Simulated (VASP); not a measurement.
# Li15Ta16O48 (a cell with a defect) in VASP: single point with HSE06

Aim: the single point of Li15Ta16O48 (a cell with a defect) with HSE06.

Everything below comes from runs of VASP 6.6.1. Logs are shortened: lines on timing, memory, paths and dates and some standing lists are left out, and cuts for length are marked.

### 1 The cell of the first run

The cell holds a defect, 79 atoms: a = 11.049 Å, b = 11.049 Å, c = 11.049 Å, α = 56.05°, β = 56.05°, γ = 56.05°.

### 2 Single point, HSE06

The input, POSCAR:

```
Li15Ta16O48
1.0
    5.1915498800      2.9973426800      9.2815088600
   -5.1915498800      2.9973426800      9.2815088600
    0.0000000000     -5.9946854700      9.2815088200
Li Ta O
15 16 48
Direct
    0.3546188910      0.3540386360      0.3634158300
    0.1121180560      0.1078640690      0.1042883530
    0.4908674940      0.5020318090      0.7624531040
    0.1117921050      0.1134884610      0.6019961090
    0.3610659650      0.8591187770      0.3520855680
    0.1049966790      0.6095176400      0.1071276240
    0.3584082880      0.8581112100      0.8608940910
    0.1066734630      0.6052969150      0.6087219520
    0.8588237200      0.3617037550      0.3530224220
    0.6049772580      0.1024059980      0.1104733800
    0.8618271900      0.3616918160      0.8519384740
    0.6078228310      0.1086715900      0.6046487870
    0.8544473530      0.8560931320      0.3591838100
    0.6142281930      0.6164703200      0.1127355380
    0.8546522070      0.8522493550      0.8658484900
    0.4973676170      0.4962405800      0.5018707660
    0.2519651940      0.2482612790      0.2479447090
    0.4966338520      0.5020069750      1.0070414100
    0.2509662450      0.2491882610      0.7495022530
    0.5015406720      0.9976747050      0.4984777080
    0.2485578980      0.7494198120      0.2521300470
    0.4976697900      1.0052628140      0.9953932910
    0.2391673460      0.7597881690      0.7527984130
    0.9973406970      0.4982000920      0.5003858220
    0.7502006270      0.2511715980      0.2483396030
    1.0070371750      0.4971394460      0.9957117530
    0.7598036520      0.2405524220      0.7454992280
    0.9996270570      1.0001062610      0.4964742480
    0.7460592010      0.7440223170      0.2544789780
    0.9950840290      1.0013971800      1.0040011710
    0.7490498040      0.7483302740      0.7506126700
    0.1394601240      0.3177865710      0.4394346660
    0.3172407920      0.4401337980      0.1401565010
    0.4414290400      0.1382706850      0.3182257850
    0.1935087710      0.0658681420      0.3863038840
    0.3937556590      0.1815047970      0.0745664740
    0.0704461500      0.3834693050      0.1901627630
    0.1329596210      0.3162999050      0.9407113340
    0.3162732070      0.4412613870      0.6284415110
    0.4434889560      0.1301344900      0.8148665160
    0.1901526980      0.0683416260      0.8873851870
    0.3872019100      0.1888365640      0.5686584730
    0.0697613690      0.3863621100      0.6887879100
    0.1395018770      0.8164837840      0.4418810650
    0.3189832330      0.9424798820      0.1354904790
    0.4397737690      0.6412184270      0.3186658580
    0.1913590570      0.5693483720      0.3846003080
    0.3887424250      0.6932328820      0.0701746430
    0.0672617220      0.8889755340      0.1919553670
    0.1307420180      0.8219073220      0.9432982630
    0.3163763460      0.9428145340      0.6336345040
    0.4227312980      0.6483193340      0.8357074180
    0.1818475920      0.5778083390      0.8927379660
    0.3873071100      0.6713669500      0.5898579010
    0.0629457980      0.8899626210      0.6907226070
    0.6357413500      0.3175823280      0.4366246300
    0.8208694720      0.4399940580      0.1361554570
    0.9430287570      0.1354819840      0.3145294950
    0.6916090740      0.0695541760      0.3856290250
    0.8834429300      0.1953496290      0.0643119820
    0.5664182670      0.3857978760      0.1923618520
    0.6229707550      0.3347548690      0.9250285750
    0.8269706350      0.4295088770      0.6377781940
    0.9419515260      0.1353998250      0.8181687950
    0.6957017070      0.0630845480      0.8879566180
    0.8961174070      0.1887414180      0.5609115370
    0.5878844350      0.3642563150      0.6748002560
    0.6400266310      0.8259280600      0.4316372680
    0.8170491020      0.9428898120      0.1355041120
    0.9402274350      0.6364102920      0.3184824190
    0.6906225020      0.5653217760      0.3795739110
    0.8853199120      0.6895404440      0.0706280820
    0.5687583360      0.8834975480      0.1913318970
    0.6394299040      0.8194575270      0.9385715180
    0.8193314150      0.9414158780      0.6319965920
    0.9416313690      0.6366896760      0.8177679460
    0.6916892370      0.5670740320      0.8875765440
    0.8878931330      0.6886854470      0.5693383640
    0.5692312820      0.8852422130      0.6900051870
```

The input, INCAR.step1:

```
PREC = Accurate ; ENCUT = 520
EDIFF = 1E-5 ; ISMEAR = -1
SIGMA = 0.01 ; LREAL = Auto
LASPH = True ; NELM = 100
ALGO = Normal ; ISIF = 2
LWAVE = True ; NBANDS = 300
GGA = PE ; NELECT = 510.0
LUSENCCL = False
```

The input, INCAR.step2:

```
PREC = Accurate ; ENCUT = 520
EDIFF = 1E-6 ; ISMEAR = -1
SIGMA = 0.01 ; LREAL = Auto
LASPH = True ; NELM = 100
ALGO = Normal ; ISIF = 2
LWAVE = False ; LCHARG = True
GGA = PE ; LHFCALC = True
HFSCREEN = 0.2079 ; PRECFOCK = Fast
LELF = True ; LVHAR = True
NBANDS = 300 ; ISTART = 1
NELECT = 510.0 ; LUSENCCL = False
```

The input, KPOINTS:

```
regular mesh
0
Gamma
  1 1 1
```

Potentials or basis: VASP PAW PBE potentials, release 64 (Li_sv, Ta_pv, O).

On the command line:

```bash
> cat potpaw_PBE.64/Li_sv/POTCAR potpaw_PBE.64/Ta_pv/POTCAR potpaw_PBE.64/O/POTCAR > POTCAR
> cp INCAR.step1 INCAR
> mpirun -np 1 vasp_gam > vasp.out
> cp INCAR.step2 INCAR
> mpirun -np 1 vasp_gam > vasp.out
```

OUTCAR:

```text
PREC = Accurate
   ENCUT = 520
   EDIFF = 1E-6
   ISMEAR = -1
   LREAL = Auto
   LASPH = True
   NELM = 100
   ISIF = 2
   GGA = PE
   LHFCALC = True
   HFSCREEN = 0.2079
   PRECFOCK = Fast
   ISTART = 1
   NELECT = 510.0

 ion  position               nearest neighbor table
   1  0.355  0.354  0.363-  42 2.04  47 2.08  61 2.10  32 2.23  34 2.26  17 3.01  20 3.06  24 3.07
                            18 3.07
   2  0.112  0.108  0.104-  38 2.03  45 2.05  58 2.07  41 2.26  49 2.28  30 3.01  19 3.05  21 3.08

   3  0.491  0.502  0.762-  67 1.75  52 1.80  54 2.12  62 2.23  23 2.65  18 2.74  27 2.76  16 2.88

   4  0.112  0.113  0.602-  32 2.01  51 2.04  64 2.10  66 2.27  27 3.02  17 3.04  23 3.04  28 3.07

   5  0.361  0.859  0.352-  73 2.02  35 2.06  46 2.23  45 2.26  21 2.99  22 3.06  28 3.10
   6  0.105  0.610  0.107-  70 2.07  50 2.07  33 2.10  53 2.19  72 2.27  26 2.99  23 3.05  29 3.08
                            17 3.10
   7  0.358  0.858  0.861-  48 2.06  41 2.07  79 2.08  52 2.15  23 3.02  18 3.06
   8  0.107  0.605  0.609-  39 2.03  76 2.07  44 2.09  43 2.26  78 2.26  24 3.01  19 3.06  21 3.07
                            31 3.07
   9  0.859  0.362  0.353-  71 2.01  37 2.05  66 2.09  57 2.25  25 3.01  26 3.07  16 3.10  28 3.10

  10  0.605  0.102  0.110-  69 2.06  34 2.07  36 2.18  62 2.25  73 2.25  65 2.28  22 2.97  17 3.04
                            29 3.08
  11  0.862  0.362  0.852-  43 2.03  77 2.06  60 2.06  63 2.24  24 3.01  27 3.06  30 3.10
  12  0.608  0.109  0.605-  40 2.04  56 2.06  75 2.08  59 2.26  42 2.27  20 3.00  25 3.06  19 3.07
                            31 3.10
  13  0.854  0.856  0.359-  59 2.08  78 2.09  49 2.10  68 2.20  70 2.27  29 3.02  20 3.03  30 3.05
                            24 3.07
  14  0.614  0.616  0.113-  74 2.02  46 2.04  57 2.05  31 3.10
  15  0.855  0.852  0.866-  72 2.02  65 2.04  55 2.10  74 2.22  76 2.27  31 3.01  26 3.05  22 3.07
[... 67 lines left out ...]
  66  0.896  0.189  0.561-  27 1.91  28 2.06   9 2.09   4 2.27
  67  0.588  0.364  0.675-   3 1.75  27 1.91  16 2.04
  68  0.640  0.826  0.432-  20 1.88  29 2.06  13 2.20
  69  0.817  0.943  0.136-  30 1.89  10 2.06  29 2.17
  70  0.940  0.636  0.318-  24 1.92   6 2.07  29 2.10  13 2.27
  71  0.691  0.565  0.380-  29 1.88   9 2.01  16 2.10
  72  0.885  0.690  0.071-  29 1.92  15 2.02  26 2.13   6 2.27
  73  0.569  0.883  0.191-  29 1.91   5 2.02  22 2.14  10 2.25
  74  0.639  0.819  0.939-  22 1.95  14 2.02  31 2.09  15 2.22
  75  0.819  0.941  0.632-  28 1.91  12 2.08  31 2.11
  76  0.942  0.637  0.818-  26 1.93   8 2.07  31 2.10  15 2.27
  77  0.692  0.567  0.888-  31 1.91  11 2.06  18 2.10
  78  0.888  0.689  0.569-  31 1.93  13 2.09  24 2.10   8 2.26
  79  0.569  0.885  0.690-  31 1.92   7 2.08  20 2.09

  LATTYP: Found a trigonal (rhomboedric) cell.
 ALAT       =    11.0491022267
 COS(alpha) =     0.5584599792

  Lattice vectors:

 A1 = (   5.1915498800,   2.9973426800,   9.2815088600)
 A2 = (  -5.1915498800,   2.9973426800,   9.2815088600)
 A3 = (   0.0000000000,  -5.9946854700,   9.2815088200)

Analysis of symmetry for initial positions (statically):
=====================================================================
 Subroutine PRICEL returns:
 Original cell was already a primitive cell.

 Routine SETGRP: Setting up the symmetry group for a
 trigonal (rhombohedral) supercell.

 Subroutine GETGRP returns: Found  1 space group operations
 (whereof  1 operations were pure point group operations)
 out of a pool of 12 trial point group operations.

The static configuration has the point symmetry C_1 .

Analysis of symmetry for dynamics (positions and initial velocities):
[... 224 lines left out ...]
   number of dos      NEDOS =    301   number of ions     NIONS =     79
   total plane-waves  NPLWV = 592704
   dimension x,y,z NGX =    84 NGY =   84 NGZ =   84
   dimension x,y,z NGXF=   168 NGYF=  168 NGZF=  168
   ions per type =              15  16  48
   NGX,Y,Z   is equivalent  to a cutoff of  12.64, 12.64, 12.64 a.u.
   NGXF,Y,Z  is equivalent  to a cutoff of  25.28, 25.28, 25.28 a.u.
 SYSTEM =  unknown system
   PREC   = accura    normal or accurate (medium, high low for compatibility)
   ISTART =      1    job   : 0-new  1-cont  2-samecut
   ICHARG =      0    charge: 1-file 2-atom 10-const
   ISPIN  =      1    spin polarized calculation?
   LNONCOLLINEAR =      F non collinear calculations
   LSORBIT =      F    spin-orbit coupling
   LASPH  =      T    aspherical Exc in radial PAW
   ENCUT  =  520.0 eV  38.22 Ry    6.18 a.u.  20.54 20.54 20.54*2*pi/ulx,y,z
   NELM   =    100;   NELMIN=  2; NELMDL=  0     # of ELM steps
   EDIFF  = 0.1E-05   stopping-criterion for ELM
   LREAL  =      T    real-space projection
   EDIFFG = 0.1E-04   stopping-criterion for IOM
   NSW    =      0    number of steps for IOM
   IBRION =     -1    ionic relax: 0-MD 1-quasi-New 2-CG
   NFREE  =      0    steps in history (QN), initial steepest desc. (CG)
   ISIF   =      2    stress and relaxation
   ISYM   =      3    0-nonsym 1-usesym 2-fastsym
   POTIM  = 0.5000    time-step for ionic-motion
   TEBEG  =    0.0;   TEEND  =   0.0 temperature during run
   PSTRESS=    0.0 pullay stress
   NELECT =     510.0000    total number of electrons
   NUPDOWN=      -1.0000    fix difference up-down
   EMIN   =  10.00;   EMAX   =-10.00  energy-range for DOS
   EFERMI =   0.00;   METHOD = LEGACY
   ISMEAR =    -1;   SIGMA  =   0.01  broadening in eV -4-tet -1-fermi 0-gaus
   EFERMI_NEDOS =   21; number of points for ismear=-14 and -15
   IALGO  =     38    algorithm
   IMIX   =      1    mixing-type and parameters
     AMIX     =   0.40;   BMIX     =  1.00
     AMIX_MAG =   1.60;   BMIX_MAG =  1.00
  volume/ion in A,a.u.               =      10.97        74.02
  Fermi-wavevector in a.u.,A,eV,Ry     =   1.371925  2.592563 25.608601  1.882179
  Thomas-Fermi vector in A             =   2.497578
   LORBIT       =      0    0 simple, 1 ext, 2 COOP (PROOUT), +10 PAW based schemes
   GGA     = PE    functional components
   LHFCALC =     T    Hartree Fock is set to
   PRECFOCK=fast      Normal, Fast or Accurate (Low or Medium for compatibility)
   ENCUT4O =  -1.0   cutoff for four orbital integrals eV
   NKREDX  =     1    reduce k-point grid by
   NKREDY  =     1    reduce k-point grid by
   NKREDZ  =     1    reduce k-point grid by
   AEXX    =    0.2500 exact exchange contribution
   HFSCREEN=    0.2079 screening length (either q_TF or 0.3 A-1)
   HFSCREENC=   0.2079 screening length for correlation (either q_TF or 0.3 A-1)
   ENCUTFOCK=  -1.0 apply spherical cutoff to Coloumb kernel
   IVDW    =     0    specifies the selected vdW correction
   LEPSILON=     F    determine dielectric tensor
   LRPA    =     F    only Hartree local field effects (RPA)
 non-spin polarized calculation
  energy-cutoff  :      520.00
  volume of cell :      866.57
 maximum number of plane-waves:     11712
 NGX is ok and might be reduce to    84
  NGX = 42; NGY = 42; NGZ = 42

 number of electron     509.9999993 magnetization

 Free energy of the ion-electron system (eV)
  ---------------------------------------------------
  ext. energy  EPLUGINS =         0.00000000
  ---------------------------------------------------
  free energy    TOTEN  =      -798.99395244 eV

  energy without entropy =     -798.99395244  energy(sigma->0) =     -798.99395244

 E-fermi :   0.7386     XC(G=0):  -8.7835

 val. band max:        0.4350920601   @ k =   0.0000   0.0000   0.0000
 cond. band min:       5.4487261473   @ k =   0.0000   0.0000   0.0000
 fundamental gap:      5.0136340872
 Fermi energy:         0.7386101490

 k-point     1 :       0.0000    0.0000    0.0000
  band No.  band energies     occupation
      1     -45.0543      2.00000
      2     -44.9719      2.00000
      3     -44.9677      2.00000
      4     -44.9606      2.00000
      5     -44.9373      2.00000
      6     -44.9300      2.00000
[... 259 lines left out ...]
    266       6.3957      0.00000
    267       6.4344      0.00000
 [bands above 267 left out]

------------------------ aborting loop because EDIFF is reached ----------------------------------------

  FORCE on cell =-STRESS in cart. coord.  units (eV):
  Direction    XX          YY          ZZ          XY          YZ          ZX
  --------------------------------------------------------------------------------------
  -------------------------------------------------------------------------------------
  Total      -16.8324224    -21.4658208    -16.9550661      0.0043852     -3.2688132     -1.4207606
  in kB      -31.1210282    -39.6875979    -31.3477809      0.0081076     -6.0436237     -2.6268074
  external PRESSURE =     -34.0521357 kB  Pullay stress =       0.0000000 kB

 VOLUME and BASIS-vectors are now :
 -----------------------------------------------------------------------------
  energy-cutoff  :      520.00
  volume of cell :      866.57
      direct lattice vectors                 reciprocal lattice vectors
     5.191549880  2.997342680  9.281508860     0.096310353  0.055604808  0.035913701
    -5.191549880  2.997342680  9.281508860    -0.096310353  0.055604808  0.035913701
     0.000000000 -5.994685470  9.281508820     0.000000000 -0.111209616  0.035913701

 POSITION                                       TOTAL-FORCE (eV/Angst)
 -----------------------------------------------------------------------------------
      0.00301     -0.05447      9.95046         0.000541     -0.006157     -0.010804
      0.02208      0.03419      3.00972         0.002788      0.002313     -0.008410
     -0.05796     -1.59461     16.29232        -0.013968      0.011512      0.006576
     -0.00881     -2.93353      7.67838         0.001131      0.010916     -0.001060
     -2.58567      1.54667     14.59304        -0.001956      0.017103     -0.014682
     -2.61925      1.49945      7.62608        -0.003047      0.010629     -0.015030
[... 71 lines left out ...]
      1.03420      1.31254     19.91735         0.015916     -0.249416      0.075568
     -1.64059      0.22319     19.90400         0.221963      0.126236      0.097137
 -----------------------------------------------------------------------------------
    total drift:                               -0.006292      0.003694      0.052466

  FREE ENERGIE OF THE ION-ELECTRON SYSTEM (eV)
  ---------------------------------------------------
  free  energy   TOTEN  =      -798.9939524390 eV

  energy  without entropy=     -798.9939524390  energy(sigma->0) =     -798.99395244
```

Wall time 5.2 min (1 × NVIDIA H100 80GB with 1 thread of Intel Xeon Platinum 8481C at 2.70GHz (Sapphire Rapids), shared host); peak memory 1.7 GiB.

Results:

| Property | Result |
| --- | --- |
| Free energy | -798.9940 eV |
| Largest force | 0.348 eV/Å |

Forces on the atoms (eV/Å):
```
Li   0.001 -0.006 -0.011
Li   0.003  0.002 -0.008
Li  -0.014  0.012  0.007
Li   0.001  0.011 -0.001
Li  -0.002  0.017 -0.015
Li  -0.003  0.011 -0.015
Li   0.010  0.000 -0.017
Li   0.007 -0.002 -0.013
Li  -0.010  0.001 -0.007
Li  -0.001 -0.012 -0.021
Li   0.002  0.010 -0.008
Li  -0.007  0.003 -0.010
Li  -0.006 -0.007 -0.013
Li  -0.002  0.005  0.000
Li  -0.002 -0.013 -0.007
Ta   0.014 -0.073 -0.213
Ta   0.028  0.026 -0.236
Ta  -0.053 -0.021 -0.227
Ta   0.006 -0.005 -0.192
Ta   0.057  0.036 -0.249
Ta   0.041 -0.043 -0.207
Ta  -0.080  0.019 -0.227
Ta   0.024 -0.053 -0.231
Ta  -0.032 -0.073 -0.244
Ta  -0.031 -0.031 -0.207
Ta   0.045  0.028 -0.224
Ta  -0.039  0.016 -0.252
Ta  -0.016 -0.022 -0.224
Ta   0.008 -0.065 -0.280
Ta  -0.001 -0.044 -0.271
Ta  -0.031 -0.018 -0.242
O   -0.194  0.115  0.067
O    0.230  0.126  0.105
O    0.001 -0.253  0.072
O   -0.212  0.124  0.076
O    0.035 -0.309  0.075
O    0.198  0.133  0.082
O   -0.239  0.117  0.068
O    0.207  0.159  0.064
O    0.034 -0.282  0.066
O   -0.218  0.140  0.093
O    0.000 -0.234  0.082
O    0.204  0.121  0.079
O   -0.216  0.159  0.058
O    0.205  0.134  0.079
O   -0.005 -0.237  0.039
O   -0.221  0.164  0.109
O    0.002 -0.250  0.036
O    0.206  0.137  0.057
O   -0.207  0.140  0.076
O    0.195  0.069  0.055
O    0.080 -0.262  0.030
O   -0.276  0.112  0.075
O   -0.014 -0.235  0.068
O    0.227  0.121  0.113
O   -0.162  0.146  0.043
O    0.211  0.082  0.063
O   -0.010 -0.258  0.084
O   -0.211  0.126  0.087
O    0.037 -0.264  0.070
O    0.181  0.163  0.053
O   -0.211  0.124  0.115
O    0.280  0.168  0.120
O   -0.031 -0.228  0.043
O   -0.197  0.160  0.082
O    0.024 -0.272  0.061
O    0.134  0.135  0.179
O   -0.277  0.162  0.120
O    0.210  0.207  0.160
O    0.008 -0.250  0.082
O   -0.217  0.191  0.093
O   -0.013 -0.248  0.090
O    0.226  0.099  0.098
O   -0.177  0.136  0.055
O    0.220  0.134  0.098
O    0.006 -0.241  0.080
O   -0.210  0.132  0.093
O    0.016 -0.249  0.076
O    0.222  0.126  0.097
```

Caveat: the k points lie up to 0.73 Å⁻¹ apart; the cell carries a net charge on a neutralising background, which shifts energy and pressure; the cell is charged against a uniform background, so pressure and absolute levels hang on convention; the cutoff is under 1.25 times the usual one of these potentials, so pressure, stress and relaxed cells hold a basis-set (Pulay) error; the PAW data sets were made with another functional, which shifts forces and pressure a little; spin-orbit coupling is left out, which moves the levels of the heavy elements.
